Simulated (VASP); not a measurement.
Input of a VASP 6.6.1 run:

Contents of INCAR:

```
SYSTEM = Si
PREC = Accurate ; ENCUT = 500
EDIFF = 1E-6 ; ISMEAR = -1
SIGMA = 0.05 ; LREAL = .FALSE.
LASPH = .TRUE. ; NELM = 120
ALGO = Normal ; ISIF = 2
LWAVE = .FALSE. ; LCHARG = .FALSE.
GGA = PE ; ALDAC = 0.0
AGGAC = 0.0 ; NBANDS = 11
GGA_COMPAT = .FALSE.
```

File KPOINTS:

```
Automatic mesh
0
G
  8 8 8
  0 0 0
```

POSCAR

```
Si
1.0
    0.0000000000      2.6662876123      2.6662876123
    2.6662876123      0.0000000000      2.6662876123
    2.6662876123      2.6662876123      0.0000000000
Si
2
Direct
    0.5000000000      0.5000000000      0.5000000000
    0.7500000000      0.7500000000      0.7500000000
```

Potentials or basis: VASP PAW PBE potentials, release 64 (Si).

Command:

```sh
$ cat potpaw_PBE.64/Si/POTCAR > POTCAR
$ mpirun -np 1 vasp_std > vasp.out
```

Q: What does it give for the pressure?

A: 17.7 GPa.

Q: Estimate the band gap on the k mesh.

A: 0.76 eV, indirect (least direct gap 2.71 eV).

A k mesh can miss the band edges.

Time and hardware: the VASP run behind this (2 atoms in its input) needed 12 s (wall time) on one MPI rank of Intel Xeon 6975P-C. The host was shared, so the time is rough.
